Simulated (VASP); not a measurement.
# SiC (P6_3mc) in VASP: single point with r2SCAN

Aim: the single point of SiC with r2SCAN.

All numbers are computed with VASP 6.6.1; they aren't measurements. Logs are shortened: lines on timing, memory, paths and dates and some standing lists are left out, and cuts for length are marked.

## 1. The structure

Symmetry: P6_3mc, No. 186, hexagonal system. The conventional cell has a = 3.076 Å, b = 3.076 Å, c = 10.071 Å, α = 90.00°, β = 90.00°, γ = 120.00°. Si (site symmetry 3m) is surrounded by 4 C at 1.88 to 1.89 Å. Si (site symmetry 3m) is surrounded by 4 C at 1.88 to 1.89 Å. Around C (site symmetry 3m) lie 4 Si at 1.88 to 1.89 Å. C (site symmetry 3m) is surrounded by 4 Si at 1.88 to 1.89 Å.

The cell is a database's computed one.

## 2. Single point, r2SCAN

POSCAR

```
SiC
1.0
    3.0756941497      0.0000000000      0.0000000000
   -1.5378470748      2.6636292679      0.0000000000
    0.0000000000      0.0000000000     10.0706464800
Si C
4 4
Direct
    0.6666666667      0.3333333333      0.9378419800
    0.3333333333      0.6666666667      0.4378419800
    0.0000000000      0.0000000000      0.6878943800
    0.0000000000      0.0000000000      0.1878943800
    0.6666666667      0.3333333333      0.7498025900
    0.3333333333      0.6666666667      0.2498025900
    0.0000000000      0.0000000000      0.5004600500
    0.0000000000      0.0000000000      0.0004600500
```

INCAR.step1

```
PREC = Accurate
ENCUT = 520
ISMEAR = 0
SIGMA = 0.01
LREAL = False
LASPH = True
NELM = 100
NBANDS = 26
GGA = PE
ALGO = Normal
EDIFF = 1E-4
LWAVE = True
LCHARG = False
LUSENCCL = False
```

INCAR.step2

```
PREC = Accurate
ENCUT = 520
EDIFF = 1E-6
ISMEAR = 0
SIGMA = 0.01
LREAL = False
LASPH = True
NELM = 100
ALGO = Normal
ISIF = 2
LWAVE = False
LCHARG = False
METAGGA = R2SCAN
LMIXTAU = True
NBANDS = 26
ISTART = 1
LUSENCCL = False
```

KPOINTS

```
regular mesh
0
Gamma
  6 6 2
```

Potentials or basis: VASP PAW PBE potentials, release 64 (Si, C).

On the command line:

```
$ cat potpaw_PBE.64/Si/POTCAR potpaw_PBE.64/C/POTCAR > POTCAR
$ cp INCAR.step1 INCAR
$ mpirun -np 1 vasp_std > vasp.out
$ cp INCAR.step2 INCAR
$ mpirun -np 1 vasp_std > vasp.out
```

OUTCAR:

```text
PREC = Accurate
   ENCUT = 520
   EDIFF = 1E-6
   ISMEAR = 0
   LREAL = False
   LASPH = True
   NELM = 100
   ISIF = 2
   METAGGA = R2SCAN
   ISTART = 1

 ion  position               nearest neighbor table
   1  0.667  0.333  0.938-   8 1.88   8 1.88   8 1.88   5 1.89   3 3.08   3 3.08   3 3.08   4 3.08
                             4 3.08   4 3.08
   2  0.333  0.667  0.438-   7 1.88   7 1.88   7 1.88   6 1.89   4 3.08   4 3.08   4 3.08   3 3.08
                             3 3.08   3 3.08
   3  0.000  0.000  0.688-   5 1.88   5 1.88   5 1.88   7 1.89   1 3.08   1 3.08   1 3.08   2 3.08
                             2 3.08   2 3.08
   4  0.000  0.000  0.188-   6 1.88   6 1.88   6 1.88   8 1.89   2 3.08   2 3.08   2 3.08   1 3.08
                             1 3.08   1 3.08
   5  0.667  0.333  0.750-   3 1.88   3 1.88   3 1.88   1 1.89
   6  0.333  0.667  0.250-   4 1.88   4 1.88   4 1.88   2 1.89
   7  0.000  0.000  0.500-   2 1.88   2 1.88   2 1.88   3 1.89
   8  0.000  0.000  0.000-   1 1.88   1 1.88   1 1.88   4 1.89

  LATTYP: Found a hexagonal cell.
 ALAT       =     3.0756941497
 C/A-ratio  =     3.2742678530

  Lattice vectors:

 A1 = (   3.0756941497,   0.0000000000,   0.0000000000)
 A2 = (  -1.5378470748,   2.6636292679,   0.0000000000)
 A3 = (   0.0000000000,   0.0000000000,  10.0706464800)

Analysis of symmetry for initial positions (statically):
=====================================================================
 Subroutine PRICEL returns:
 Original cell was already a primitive cell.

 Routine SETGRP: Setting up the symmetry group for a
 hexagonal supercell.

 Subroutine GETGRP returns: Found 12 space group operations
 (whereof  6 operations were pure point group operations)
 out of a pool of 24 trial point group operations.

The static configuration has the point symmetry C_3v.
 The point group associated with its full space group is C_6v.

Analysis of symmetry for dynamics (positions and initial velocities):
=====================================================================
 Subroutine PRICEL returns:
 Original cell was already a primitive cell.

 Routine SETGRP: Setting up the symmetry group for a
 hexagonal supercell.

 Subroutine GETGRP returns: Found 12 space group operations
 (whereof  6 operations were pure point group operations)
 out of a pool of 24 trial point group operations.

The dynamic configuration has the point symmetry C_3v.
 The point group associated with its full space group is C_6v.

 Subroutine INISYM returns: Found 12 space group operations
 (whereof  6 operations are pure point group operations),
 and found     1 'primitive' translations

----------------------------------------------------------------------------------------

                                     Primitive cell

  volume of cell :      82.5039

  direct lattice vectors                    reciprocal lattice vectors
     3.075694150  0.000000000  0.000000000     0.325129857  0.187713811 -0.000000000
    -1.537847075  2.663629268  0.000000000     0.000000000  0.375427621  0.000000000
     0.000000000  0.000000000 10.070646480     0.000000000 -0.000000000  0.099298491

  length of vectors
     3.075694150  3.075694150 10.070646480     0.375427621  0.375427621  0.099298491

  position of ions in fractional coordinates (direct lattice)
     0.666666667  0.333333333  0.937841980
     0.333333333  0.666666667  0.437841980
     0.000000000  0.000000000  0.687894380
     0.000000000  0.000000000  0.187894380
     0.666666667  0.333333333  0.749802590
     0.333333333  0.666666667  0.249802590
     0.000000000  0.000000000  0.500460050
     0.000000000  0.000000000  0.000460050

  ion indices of the primitive-cell ions
   primitive index   ion index
                 1           1
                 2           2
                 3           3
                 4           4
                 5           5
                 6           6
                 7           7
                 8           8

----------------------------------------------------------------------------------------

 KPOINTS: regular mesh

Automatic generation of k-mesh.
 Grid dimensions read from file:
 generate k-points for:    6    6    2

 Generating k-lattice:

  Cartesian coordinates                     Fractional coordinates (reciprocal lattice)
     0.054188310  0.031285635 -0.000000000     0.166666667  0.000000000  0.000000000
     0.000000000  0.062571270  0.000000000     0.000000000  0.166666667  0.000000000
     0.000000000 -0.000000000  0.049649246     0.000000000  0.000000000  0.500000000

  Length of vectors
     0.062571270  0.062571270  0.049649246

  Shift w.r.t. Gamma in fractional coordinates (k-lattice)
     0.000000000  0.000000000  0.000000000

 Subroutine IBZKPT returns following result:
 ===========================================

 Found     14 irreducible k-points:

 Following reciprocal coordinates:
            Coordinates               Weight
  0.000000  0.000000  0.000000      1.000000
  0.166667  0.000000  0.000000      6.000000
  0.333333  0.000000  0.000000      6.000000
  0.500000  0.000000  0.000000      3.000000
  0.166667  0.166667  0.000000      6.000000
  0.333333  0.166667  0.000000     12.000000
  0.333333  0.333333  0.000000      2.000000
  0.000000  0.000000  0.500000      1.000000
  0.166667  0.000000  0.500000      6.000000
  0.333333  0.000000  0.500000      6.000000
  0.500000  0.000000  0.500000      3.000000
  0.166667  0.166667  0.500000      6.000000
  0.333333  0.166667  0.500000     12.000000
  0.333333  0.333333  0.500000      2.000000
   k-points           NKPTS =     14   k-points in BZ     NKDIM =     14   number of bands    NBANDS=     26
   number of dos      NEDOS =    301   number of ions     NIONS =      8
   total plane-waves  NPLWV =  46080
   dimension x,y,z NGX =    24 NGY =   24 NGZ =   80
   dimension x,y,z NGXF=    48 NGYF=   48 NGZF=  160
   ions per type =               4   4
   NGX,Y,Z   is equivalent  to a cutoff of  12.97, 12.97, 13.21 a.u.
   NGXF,Y,Z  is equivalent  to a cutoff of  25.94, 25.94, 26.41 a.u.
 SYSTEM =  unknown system
   PREC   = accura    normal or accurate (medium, high low for compatibility)
   ISTART =      1    job   : 0-new  1-cont  2-samecut
   ICHARG =      0    charge: 1-file 2-atom 10-const
   ISPIN  =      1    spin polarized calculation?
   LNONCOLLINEAR =      F non collinear calculations
   LSORBIT =      F    spin-orbit coupling
   LASPH  =      T    aspherical Exc in radial PAW
   ENCUT  =  520.0 eV  38.22 Ry    6.18 a.u.   5.72  5.72 18.72*2*pi/ulx,y,z
   NELM   =    100;   NELMIN=  2; NELMDL=  0     # of ELM steps
   EDIFF  = 0.1E-05   stopping-criterion for ELM
   LREAL  =      F    real-space projection
   EDIFFG = 0.1E-04   stopping-criterion for IOM
   NSW    =      0    number of steps for IOM
   IBRION =     -1    ionic relax: 0-MD 1-quasi-New 2-CG
   NFREE  =      0    steps in history (QN), initial steepest desc. (CG)
   ISIF   =      2    stress and relaxation
   ISYM   =      2    0-nonsym 1-usesym 2-fastsym
   POTIM  = 0.5000    time-step for ionic-motion
   TEBEG  =    0.0;   TEEND  =   0.0 temperature during run
   PSTRESS=    0.0 pullay stress
   NELECT =      32.0000    total number of electrons
   NUPDOWN=      -1.0000    fix difference up-down
   EMIN   =  10.00;   EMAX   =-10.00  energy-range for DOS
   EFERMI =   0.00;   METHOD = LEGACY
   ISMEAR =     0;   SIGMA  =   0.01  broadening in eV -4-tet -1-fermi 0-gaus
   EFERMI_NEDOS =   21; number of points for ismear=-14 and -15
   IALGO  =     38    algorithm
   IMIX   =      4    mixing-type and parameters
     AMIX     =   0.40;   BMIX     =  1.00
     AMIX_MAG =   1.60;   BMIX_MAG =  1.00
  volume/ion in A,a.u.               =      10.31        69.60
  Fermi-wavevector in a.u.,A,eV,Ry     =   1.193897  2.256138 19.393597  1.425389
  Thomas-Fermi vector in A             =   2.329900
   LORBIT       =      0    0 simple, 1 ext, 2 COOP (PROOUT), +10 PAW based schemes
   METAGGA = R2SCAN    functional components
   LHFCALC =     F    Hartree Fock is set to
   AEXX    =    0.0000 exact exchange contribution
   IVDW    =     0    specifies the selected vdW correction
   LEPSILON=     F    determine dielectric tensor
   LRPA    =     F    only Hartree local field effects (RPA)
 non-spin polarized calculation
 Gauss-broadening in eV      SIGMA  =   0.01
  energy-cutoff  :      520.00
  volume of cell :       82.50
 maximum number of plane-waves:      2248
 NGX is ok and might be reduce to    24
   NGX = 11   NGY = 11   NGZ = 37

 number of electron      32.0000000 magnetization

 Free energy of the ion-electron system (eV)
  ---------------------------------------------------
  ext. energy  EPLUGINS =         0.00000000
  ---------------------------------------------------
  free energy    TOTEN  =       -77.28776352 eV

  energy without entropy =      -77.28776352  energy(sigma->0) =      -77.28776352

 E-fermi :   8.1611     XC(G=0): -11.9441

 val. band max:        8.0920163884   @ k =   0.0000   0.0000   0.0000
 cond. band min:      10.7003138884   @ k =   0.5000   0.0000   0.0000
 fundamental gap:      2.6082975000
 Fermi energy:         8.1611046304

 k-point     1 :       0.0000    0.0000    0.0000
  band No.  band energies     occupation
      1      -8.1945      2.00000
      2      -6.9749      2.00000
      3      -6.9365      2.00000
      4      -4.5571      2.00000
      5      -0.8252      2.00000
      6       3.5201      2.00000
[... 18 lines left out ...]
     25      16.0667      0.00000
     26      16.7309      0.00000

 k-point     2 :       0.1667    0.0000    0.0000
  band No.  band energies     occupation
      1      -7.6968      2.00000
      2      -6.4967      2.00000
      3      -6.4558      2.00000
      4      -4.1497      2.00000
      5      -0.3745      2.00000
      6       3.5241      2.00000
[... 18 lines left out ...]
     25      16.7966      0.00000
[... 318 lines left out ...]
     25      17.5261      0.00000
     26      17.5261      0.00000

 k-point    14 :       0.3333    0.3333    0.5000
  band No.  band energies     occupation
      1      -3.5070      2.00000
      2      -3.5070      2.00000
      3      -3.4349      2.00000
      4      -3.4349      2.00000
      5       0.4756      2.00000
      6       0.4756      2.00000
[... 18 lines left out ...]
     25      19.2344      0.00000
     26      19.2346      0.00000

------------------------ aborting loop because EDIFF is reached ----------------------------------------

  FORCE on cell =-STRESS in cart. coord.  units (eV):
  Direction    XX          YY          ZZ          XY          YZ          ZX
  --------------------------------------------------------------------------------------
  -------------------------------------------------------------------------------------
  Total        0.1464448      0.1464448      0.0722433      0.0000000      0.0000000      0.0000000
  in kB        2.8438743      2.8438743      1.4029239      0.0000000      0.0000000      0.0000000
  external PRESSURE =       2.3635575 kB  Pullay stress =       0.0000000 kB

 VOLUME and BASIS-vectors are now :
 -----------------------------------------------------------------------------
  energy-cutoff  :      520.00
  volume of cell :       82.50
      direct lattice vectors                 reciprocal lattice vectors
     3.075694150  0.000000000  0.000000000     0.325129857  0.187713811 -0.000000000
    -1.537847075  2.663629268  0.000000000     0.000000000  0.375427621  0.000000000
     0.000000000  0.000000000 10.070646480     0.000000000 -0.000000000  0.099298491

 POSITION                                       TOTAL-FORCE (eV/Angst)
 -----------------------------------------------------------------------------------
      1.53785      0.88788      9.44468         0.000000     -0.000000      0.004915
     -0.00000      1.77575      4.40935        -0.000000      0.000000      0.004915
      0.00000      0.00000      6.92754         0.000000      0.000000      0.002228
      0.00000      0.00000      1.89222        -0.000000      0.000000      0.002228
      1.53785      0.88788      7.55100        -0.000000      0.000000     -0.005196
     -0.00000      1.77575      2.51567        -0.000000      0.000000     -0.005196
      0.00000      0.00000      5.03996        -0.000000      0.000000     -0.001946
      0.00000      0.00000      0.00463        -0.000000      0.000000     -0.001946
 -----------------------------------------------------------------------------------
    total drift:                                0.000000      0.000000     -0.000604

  FREE ENERGIE OF THE ION-ELECTRON SYSTEM (eV)
  ---------------------------------------------------
  free  energy   TOTEN  =       -77.2877635249 eV

  energy  without entropy=      -77.2877635249  energy(sigma->0) =      -77.28776352
```

Wall time 65 s (1 × NVIDIA H100 80GB with 1 thread of AMD EPYC 7R13 (Zen 3), shared host); peak memory 1.2 GiB.

What came out:

| Item | Value |
| --- | --- |
| Free energy | -77.2878 eV |
| Pressure | 0.2 GPa |
| Largest force | 0.005 eV/Å |
| Band gap on the k mesh | 2.61 eV, indirect (least direct gap 3.79 eV) |

Forces on the atoms (eV/Å):
```
Si   0.000  0.000  0.005
Si   0.000  0.000  0.005
Si   0.000  0.000  0.002
Si   0.000  0.000  0.002
C    0.000  0.000 -0.005
C    0.000  0.000 -0.005
C    0.000  0.000 -0.002
C    0.000  0.000 -0.002
```

Stress tensor (GPa, compression positive):
```
0.28 0.00 0.00
0.00 0.28 0.00
0.00 0.00 0.14
```

Caveat: the PAW data sets were made with another functional, which shifts forces and pressure a little. A k mesh can miss the band edges.
